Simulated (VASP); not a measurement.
# GaCo: magnetic orders, part 4 of 4

Wanted: the lowest of several collinear orders of GaCo. The start is a cell from a database of measured crystal structures.

VASP 6.6.1, plane waves and PAW; the level of theory is named at each step.

Still holding for the runs below: The k-mesh is coarse for a metal.

So far, largest spin moment in the PAW sphere (μB): step 2 (relax in the ferromagnetic state, SCAN) 0.316; step 4 (magnetic order, start order AFM 1, signs +--+-++-, SCAN, from moments of both signs) 0.198; step 5 (magnetic order, start order AFM 2, signs ++----++, SCAN, from moments of both signs) 0.726. The relaxed cell has a = 2.826 Å (conventional setting).

## Step 6: Magnetic order, start order AFM 3, signs ++++----

Level of this step: SCAN, spin-polarised, from moments of both signs; plane waves and PAW (Ga, Co) (VASP).

INCAR reads:

```
SYSTEM = GaCo
PREC = Accurate
ENCUT = 350
EDIFF = 1E-06
NELM = 150
ISMEAR = 1
SIGMA = 0.05
LREAL = .FALSE.
ALGO = Normal
METAGGA = SCAN
LASPH = .TRUE.
NBANDS = 76
ISPIN = 2
MAGMOM = 0 0 0 0 0 0 0 0 2 2 2 2 -2 -2 -2 -2
LMAXMIX = 4
LORBIT = 11
LWAVE = .FALSE.
LCHARG = .FALSE.
KPAR = 2
AMIX = 0.2
BMIX = 1E-04
AMIX_MAG = 0.8
BMIX_MAG = 1E-04
```

POSCAR reads:

```
GaCo
1.0
    5.6527840663      0.0000000000      0.0000000000
    0.0000000000      5.6527840663      0.0000000000
    0.0000000000      0.0000000000      5.6527840663
Ga Co
8 8
Direct
    0.2500000000      0.2500000000      0.2500000000
    0.2500000000      0.2500000000      0.7500000000
    0.2500000000      0.7500000000      0.2500000000
    0.2500000000      0.7500000000      0.7500000000
    0.7500000000      0.2500000000      0.2500000000
    0.7500000000      0.2500000000      0.7500000000
    0.7500000000      0.7500000000      0.2500000000
    0.7500000000      0.7500000000      0.7500000000
    0.0000000000      0.0000000000      0.0000000000
    0.0000000000      0.0000000000      0.5000000000
    0.0000000000      0.5000000000      0.0000000000
    0.0000000000      0.5000000000      0.5000000000
    0.5000000000      0.0000000000      0.0000000000
    0.5000000000      0.0000000000      0.5000000000
    0.5000000000      0.5000000000      0.0000000000
    0.5000000000      0.5000000000      0.5000000000
```

KPOINTS reads:

```
Automatic mesh
0
Gamma
3 3 3
0 0 0
```

The projector-augmented-wave data sets are Ga and Co (PBE family, release 64).

Launch:

```console
$ mpirun -np 2 vasp_std
```

The program printed:

```text
[... set-up lines as in an earlier step ...]
 entering main loop
       N       E                     dE             d eps       ncg     rms          rms(c)
DAV:   1     0.450047669532E+03    0.45005E+03   -0.30129E+04  1824   0.109E+03
DAV:   2    -0.223093803709E+03   -0.67314E+03   -0.62660E+03  1828   0.296E+02
DAV:   3    -0.285345119688E+03   -0.62251E+02   -0.55674E+02  1996   0.110E+02
DAV:   4    -0.287223874723E+03   -0.18788E+01   -0.18524E+01  2100   0.199E+01
[...]
DAV:  20    -0.272964690613E+03    0.32888E-04   -0.64159E-07  1056   0.536E-03    0.975E-04
DAV:  21    -0.272964680093E+03    0.10520E-04   -0.32752E-07  1056   0.264E-03    0.665E-04
DAV:  22    -0.272964679573E+03    0.51951E-06   -0.49349E-08  1056   0.169E-03
   1 F= -.27296468E+03 E0= -.27296406E+03  d E =-.186566E-02  mag=     0.0000
```

It took 3.2 min on 2 MPI ranks of AMD EPYC 9R45, shared host; peak memory 0.52 GiB; 6 min of CPU time.

From OUTCAR (step 6):

```text
  Total       -1.8633927      3.1499526      3.1499526     -0.0000000      0.0000000      0.0000000
  in kB      -16.5282846     27.9400648     27.9400648     -0.0000000      0.0000000      0.0000000
  external PRESSURE =      13.1172817 kB  Pullay stress =       0.0000000 kB

 POSITION                                       TOTAL-FORCE (eV/Angst)
 -----------------------------------------------------------------------------------
      1.41320      1.41320      1.41320        -0.000000     -0.000000      0.000000
      1.41320      1.41320      4.23959        -0.000000      0.000000      0.000000
      1.41320      4.23959      1.41320        -0.000000      0.000000      0.000000
      1.41320      4.23959      4.23959        -0.000000      0.000000      0.000000
      4.23959      1.41320      1.41320        -0.000000     -0.000000      0.000000
      4.23959      1.41320      4.23959        -0.000000     -0.000000      0.000000
      4.23959      4.23959      1.41320        -0.000000     -0.000000      0.000000
      4.23959      4.23959      4.23959        -0.000000      0.000000      0.000000
      0.00000      0.00000      0.00000         0.000000      0.000000     -0.000000
      0.00000      0.00000      2.82639         0.000000      0.000000      0.000000
      0.00000      2.82639      0.00000        -0.000000     -0.000000     -0.000000
      0.00000      2.82639      2.82639         0.000000     -0.000000     -0.000000
      2.82639      0.00000      0.00000        -0.000000     -0.000000     -0.000000
      2.82639      0.00000      2.82639        -0.000000      0.000000     -0.000000
      2.82639      2.82639      0.00000         0.000000     -0.000000     -0.000000
      2.82639      2.82639      2.82639         0.000000      0.000000     -0.000000
 -----------------------------------------------------------------------------------
    total drift:                                0.000000      0.000000     -0.000000

  FREE ENERGIE OF THE ION-ELECTRON SYSTEM (eV)
  ---------------------------------------------------
  free  energy   TOTEN  =      -272.9646795731 eV

  energy  without entropy=     -272.9628139165  energy(sigma->0) =     -272.96405769

 magnetization (x)
# of ion       s       p       d       tot
------------------------------------------
    1        0.000   0.000   0.000   0.000
    2        0.000   0.000   0.000   0.000
    3        0.000   0.000   0.000   0.000
    4        0.000   0.000   0.000   0.000
    5        0.000   0.000   0.000   0.000
    6        0.000   0.000   0.000   0.000
    7        0.000   0.000   0.000   0.000
    8        0.000   0.000   0.000   0.000
    9        0.000  -0.013   0.629   0.616
   10        0.000  -0.013   0.629   0.616
   11        0.000  -0.013   0.629   0.616
   12        0.000  -0.013   0.629   0.616
   13       -0.000   0.013  -0.629  -0.616
[...]
--------------------------------------------------
tot          0.000   0.000   0.000   0.000

[... 2 parts as in an earlier step ...]

[... 1 further part left out ...]
[key lines of the parts left out:]
E-fermi :   7.8437
```

The largest moment at the end is 0.62 μB, and the moments of the cell sum to 0.00 μB.

## Step 7: Magnetic order, start order AFM 4, signs +++----+

Changes to INCAR since step 6:

```diff
@@ -13,3 +13,3 @@
 ISPIN = 2
-MAGMOM = 0 0 0 0 0 0 0 0 2 2 2 2 -2 -2 -2 -2
+MAGMOM = 0 0 0 0 0 0 0 0 2 2 2 -2 -2 -2 -2 2
 LMAXMIX = 4
```

POSCAR is that of step 6.

KPOINTS is that of step 6.

Launch:

```console
$ mpirun -np 2 vasp_std
```

The program printed:

```text
[... set-up lines as in an earlier step ...]
 entering main loop
       N       E                     dE             d eps       ncg     rms          rms(c)
DAV:   1     0.450584822378E+03    0.45058E+03   -0.30126E+04  1824   0.109E+03
DAV:   2    -0.222920238965E+03   -0.67351E+03   -0.62760E+03  1828   0.296E+02
DAV:   3    -0.285722489822E+03   -0.62802E+02   -0.55786E+02  1984   0.110E+02
DAV:   4    -0.287601811018E+03   -0.18793E+01   -0.18530E+01  2068   0.199E+01
[...]
DAV:  35    -0.272964673785E+03    0.28097E-05   -0.55012E-08  1008   0.176E-03    0.449E-04
DAV:  36    -0.272964672360E+03    0.14258E-05   -0.23832E-08  1008   0.156E-03    0.452E-04
DAV:  37    -0.272964672742E+03   -0.38282E-06   -0.67464E-09  1008   0.590E-04
   1 F= -.27296467E+03 E0= -.27296405E+03  d E =-.186561E-02  mag=    -0.0000
```

Wall time 5.9 min (2 MPI ranks); peak memory 0.53 GiB.

From OUTCAR (step 7):

```text
  Total       -1.8648859      3.1494824      3.1494824     -0.0000000      0.0000000     -0.0000000
  in kB      -16.5415290     27.9358943     27.9358943     -0.0000000      0.0000000     -0.0000000
  external PRESSURE =      13.1100865 kB  Pullay stress =       0.0000000 kB

 POSITION                                       TOTAL-FORCE (eV/Angst)
 -----------------------------------------------------------------------------------
      1.41320      1.41320      1.41320         0.000000     -0.000005     -0.000005
      1.41320      1.41320      4.23959        -0.000000     -0.000005      0.000005
      1.41320      4.23959      1.41320         0.000000      0.000005     -0.000005
      1.41320      4.23959      4.23959         0.000000      0.000005      0.000005
      4.23959      1.41320      1.41320         0.000000     -0.000005     -0.000005
      4.23959      1.41320      4.23959         0.000000     -0.000005      0.000005
      4.23959      4.23959      1.41320         0.000000      0.000005     -0.000005
      4.23959      4.23959      4.23959         0.000000      0.000005      0.000005
      0.00000      0.00000      0.00000         0.000000      0.000000      0.000000
      0.00000      0.00000      2.82639         0.000000      0.000000     -0.000000
      0.00000      2.82639      0.00000         0.000000      0.000000     -0.000000
      0.00000      2.82639      2.82639         0.000000      0.000000      0.000000
      2.82639      0.00000      0.00000        -0.000000      0.000000     -0.000000
      2.82639      0.00000      2.82639        -0.000000      0.000000     -0.000000
      2.82639      2.82639      0.00000         0.000000      0.000000     -0.000000
      2.82639      2.82639      2.82639         0.000000      0.000000     -0.000000
 -----------------------------------------------------------------------------------
    total drift:                                0.000000      0.000000     -0.000000

  FREE ENERGIE OF THE ION-ELECTRON SYSTEM (eV)
  ---------------------------------------------------
  free  energy   TOTEN  =      -272.9646727425 eV

  energy  without entropy=     -272.9628071291  energy(sigma->0) =     -272.96405087

 magnetization (x)
# of ion       s       p       d       tot
------------------------------------------
    1        0.000   0.000   0.000   0.000
    2        0.000   0.000   0.000   0.000
    3        0.000   0.000   0.000   0.000
    4        0.000   0.000   0.000   0.000
    5        0.000   0.000   0.000   0.000
    6        0.000   0.000   0.000   0.000
    7        0.000   0.000   0.000   0.000
    8        0.000   0.000   0.000   0.000
    9        0.000  -0.013   0.629   0.616
   10        0.000  -0.013   0.629   0.616
   11        0.000  -0.013   0.629   0.616
   12        0.000  -0.013   0.629   0.616
   13       -0.000   0.013  -0.629  -0.616
[...]
--------------------------------------------------
tot          0.000   0.000  -0.000  -0.000

[... 2 parts as in an earlier step ...]

[... 1 further part left out ...]
[key lines of the parts left out:]
E-fermi :   7.8437
```

The largest moment at the end is 0.62 μB, and the moments of the cell sum to 0.00 μB.

## Step 8: Side by side

Times are for 2 MPI ranks of AMD EPYC 9R45, shared host. Results by setting:

```csv
no.,start order,energy at zero smearing less the lowest (eV),"moment of the cell, from the last line of the log (μB)",time,memory (GiB)
1,fm,0.2105,2,2.3 min,0.49
2,afm 1,0.4191,0,3.2 min,0.48
3,afm 2,0.09960,0,3.7 min,0.52
4,afm 3,0,0,3.2 min,0.52
5,afm 4,6.82e-6,0,5.9 min,0.53
```

## Step 9: No spin polarisation

This step: SCAN, no spin polarisation; plane waves and PAW (Ga, Co) (VASP 6.6.1).

A run without spin shows what magnetism as such gains.

Changes to INCAR since step 7:

```diff
@@ -11,6 +11,3 @@
 LASPH = .TRUE.
-NBANDS = 76
-ISPIN = 2
-MAGMOM = 0 0 0 0 0 0 0 0 2 2 2 -2 -2 -2 -2 2
-LMAXMIX = 4
+NBANDS = 64
 LORBIT = 11
```

POSCAR is that of step 7.

KPOINTS is that of step 7.

Launch:

```console
$ mpirun -np 2 vasp_std
```

The program printed:

```text
[... set-up lines as in an earlier step ...]
 entering main loop
       N       E                     dE             d eps       ncg     rms          rms(c)
DAV:   1     0.444456285103E+03    0.44446E+03   -0.30935E+04   512   0.129E+03
DAV:   2    -0.228244821898E+03   -0.67270E+03   -0.64420E+03   512   0.341E+02
DAV:   3    -0.286375449114E+03   -0.58131E+02   -0.51900E+02   568   0.123E+02
DAV:   4    -0.288564740721E+03   -0.21893E+01   -0.21480E+01   624   0.230E+01
DAV:   5    -0.288645327158E+03   -0.80586E-01   -0.80561E-01   656   0.373E+00    0.327E+01
DAV:   6    -0.273620655756E+03    0.15025E+02   -0.89067E+01   656   0.806E+01    0.140E+01
DAV:   7    -0.272665389503E+03    0.95527E+00   -0.88317E+00   712   0.265E+01    0.108E+01
DAV:   8    -0.272569211305E+03    0.96178E-01   -0.84902E-01   568   0.440E+00    0.340E+00
DAV:   9    -0.272539300594E+03    0.29911E-01   -0.18265E-01   720   0.366E+00    0.874E-01
DAV:  10    -0.272547271607E+03   -0.79710E-02   -0.65120E-02   704   0.196E+00    0.573E-01
DAV:  11    -0.272544304857E+03    0.29668E-02   -0.12842E-02   648   0.895E-01    0.105E-01
DAV:  12    -0.272542565797E+03    0.17391E-02   -0.12944E-03   608   0.255E-01    0.493E-02
DAV:  13    -0.272542762010E+03   -0.19621E-03   -0.17569E-04   600   0.128E-01    0.156E-02
DAV:  14    -0.272542785973E+03   -0.23963E-04   -0.12600E-05   552   0.228E-02    0.741E-03
DAV:  15    -0.272542794439E+03   -0.84656E-05   -0.12247E-05   632   0.268E-02    0.638E-03
DAV:  16    -0.272542789316E+03    0.51230E-05   -0.12211E-06   344   0.962E-03    0.282E-03
DAV:  17    -0.272542794226E+03   -0.49101E-05   -0.88561E-07   344   0.557E-03    0.730E-04
DAV:  18    -0.272542797065E+03   -0.28391E-05   -0.23006E-07   312   0.357E-03    0.292E-04
DAV:  19    -0.272542799734E+03   -0.26692E-05   -0.47661E-08   304   0.122E-03    0.478E-04
DAV:  20    -0.272542798044E+03    0.16906E-05   -0.21083E-08   304   0.125E-03    0.151E-04
DAV:  21    -0.272542797125E+03    0.91898E-06   -0.65350E-09   304   0.296E-04
   1 F= -.27254280E+03 E0= -.27254181E+03  d E =-.296033E-02
```

The job ended after 75 s (2 MPI ranks; peak memory 0.4 GiB; 2.4 min of CPU time).

OUTCAR, selected parts (step 9):

```text
   k-points           NKPTS =      4   k-points in BZ     NKDIM =      4   number of bands    NBANDS=     64

   NELECT =      96.0000    total number of electrons

 E-fermi :   8.0785

 k-point     1 :       0.0000    0.0000    0.0000
  band No.  band energies     occupation
    ...
     46       7.8452      2.00000
     47       7.8453      2.00000
     48       7.8455      2.00000
     49       7.8872      2.00000
     50       7.8875      2.00000
     51       8.2287     -0.00018
     52       8.2290     -0.00018
     53       8.2290     -0.00018
     54       9.5168      0.00000
     55      10.5662      0.00000
    ...

  Total        0.1537819      0.1537819      0.1537819     -0.0000000     -0.0000000     -0.0000000
  in kB        1.3640451      1.3640451      1.3640451     -0.0000000     -0.0000000     -0.0000000
  external PRESSURE =       1.3640451 kB  Pullay stress =       0.0000000 kB

 POSITION                                       TOTAL-FORCE (eV/Angst)
 -----------------------------------------------------------------------------------
      1.41320      1.41320      1.41320         0.000000     -0.000000     -0.000000
      1.41320      1.41320      4.23959        -0.000000     -0.000000     -0.000000
      1.41320      4.23959      1.41320        -0.000000     -0.000000     -0.000000
      1.41320      4.23959      4.23959         0.000000     -0.000000     -0.000000
      4.23959      1.41320      1.41320        -0.000000     -0.000000     -0.000000
      4.23959      1.41320      4.23959        -0.000000     -0.000000      0.000000
      4.23959      4.23959      1.41320        -0.000000     -0.000000      0.000000
      4.23959      4.23959      4.23959         0.000000      0.000000      0.000000
      0.00000      0.00000      0.00000         0.000000      0.000000      0.000000
      0.00000      0.00000      2.82639        -0.000000      0.000000      0.000000
      0.00000      2.82639      0.00000         0.000000      0.000000      0.000000
      0.00000      2.82639      2.82639         0.000000      0.000000      0.000000
      2.82639      0.00000      0.00000         0.000000     -0.000000     -0.000000
      2.82639      0.00000      2.82639        -0.000000      0.000000     -0.000000
      2.82639      2.82639      0.00000         0.000000      0.000000     -0.000000
      2.82639      2.82639      2.82639        -0.000000     -0.000000     -0.000000
 -----------------------------------------------------------------------------------
    total drift:                                0.000000      0.000000     -0.000000

  FREE ENERGIE OF THE ION-ELECTRON SYSTEM (eV)
  ---------------------------------------------------
  free  energy   TOTEN  =      -272.5427971247 eV

  energy  without entropy=     -272.5398367915  energy(sigma->0) =     -272.54181035

[... 7 parts as in an earlier step ...]

[... 7 further parts left out ...]
```

This run has no spin polarisation, although Co can carry a moment.

Numbers from this step:

| Property | Result |
| --- | --- |
| electronic steps | 21 |
| free energy (TOTEN) | -272.5428 eV |
| energy at zero smearing | -272.5418 eV |
| Fermi energy | 8.079 eV |

Energy at zero smearing: -272.54181 eV.

## Step 10: Summary

This step: collinear magnetic orders, SCAN; plane waves and PAW (VASP 6.6.1).

No new run; the numbers come from the runs before.

Numbers from this step:

```
mean moment in the lowest run : 0.616 μB
```

Orders, by row:

```csv
order,signs,energy above the lowest (meV/magnetic atom),total moment (μB),mean moment on carriers (μB),gap on the mesh (eV),"signs at the end, of the atoms given a moment"
fm,++++++++,26.31,2,0.316,0,++++++++
afm 1,+--+-++-,52.39,0,0.198,0,+--+-++-
afm 2,++----++,12.45,0,0.726,0,++----++
afm 3,++++----,0,0,0.616,0,++++----
afm 4,+++----+,0,0,0.616,0,++++----
nm,,52.78,0,0,0,-
```

## Step 11: Results

```
mean moment in the lowest run : 0.616 μB
```

In words: The lowest run started as afm 3 and holds 0.62 μB on average over the atoms that were given a moment; the next state, from afm 2, lies 12.4 meV a magnetic atom higher. The starts afm 3 and afm 4 ended within 0.5 meV of each other, with moments of like size, so they probably reached one state. The runs hold very different moments, so the differences mix spin states with orders. It ends with the signs ++++---- and a net moment of 0.00 μB a cell: opposed moments that cancel. The starts afm 4 ended with other signs than typed, or lost moments. The cell was not relaxed for each state; their pressures run from 0.0 to 2.6 GPa, which can move the order. On this k mesh the moments and energy differences of a metal are not converged, and no denser mesh was tried, so the order found is tentative. Only these collinear orders were tried, and their comparison leaves spin-orbit coupling out.

[Lines on the potential files, build, host, timing and source positions are cut from VASP's logs without a mark.]

[Logs are printed without paths, hosts, clocks, repeated set-up lines and the standing remarks that a program may print on its own settings, such as how far it seeks lower states.]

[Hosts, paths, dates, database ids (printed as entryN), source tags and the programs' standing remarks are cut or masked in the printed files.]

[Runs that stopped without an error message from VASP are left out.]

[In band tables of VASP the shares of atoms and orbitals are scaled to a sum of 1 inside the atoms' spheres.]
